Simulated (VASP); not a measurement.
# YNi2B2: equation of state with PBE

Crystal: YNi2B2.

```
CELL_PARAMETERS angstrom
-1.77463 1.77463 4.60858
1.77463 -1.77463 4.60858
1.77463 1.77463 -4.60858
ATOMIC_POSITIONS crystal
Y 0.00000 0.00000 0.00000
Ni 0.25000 0.75000 0.50000
Ni 0.75000 0.25000 0.50000
B 0.62217 0.62217 0.00000
B 0.37783 0.37783 0.00000
```

The cell comes from a database or a generator and needn't be the stable form of this composition.

| Quantity | Value |
| --- | --- |
| Program | VASP 6.6.1 |
| Task | equation of state |
| Functional | PBE |
| Potentials or basis | VASP PAW PBE potentials, release 64 (Y_sv, Ni, B) |
| Cutoff | 520 eV |
| k mesh | 11 × 11 × 11 |
| Occupations | fermi-dirac, width 0.05 eV |
| Spin | collinear spin, ferromagnetic start |
| Starting moments | [0.0, 1.0, 1.0, 0.0, 0.0] μB |
| Further INCAR settings | ALGO = Normal; EDIFF = 1e-07; NBANDS = 30 |

| Item | Value |
| --- | --- |
| Equilibrium volume | 11.54 Å³/atom |
| Bulk modulus at fixed shape and positions | 178 GPa |
| Pressure derivative of the bulk modulus | 4.2 |

Energy against volume, from the lowest point:
```tsv
volume (Å³/atom)	energy (meV/atom)
10.914	20.73
11.147	7.82
11.379	1.12
11.611	0.00
11.843	3.91
12.076	12.35
12.308	24.86
```

All runs of the series together: 55 min on 1 thread of Intel(R) Xeon(R) 6975P-C (Granite Rapids), with other jobs on the host.

Caveat: the cell was scaled at fixed shape and fractional positions, which overstates the stiffness of a crystal with free parameters, most of all of layers and chains.
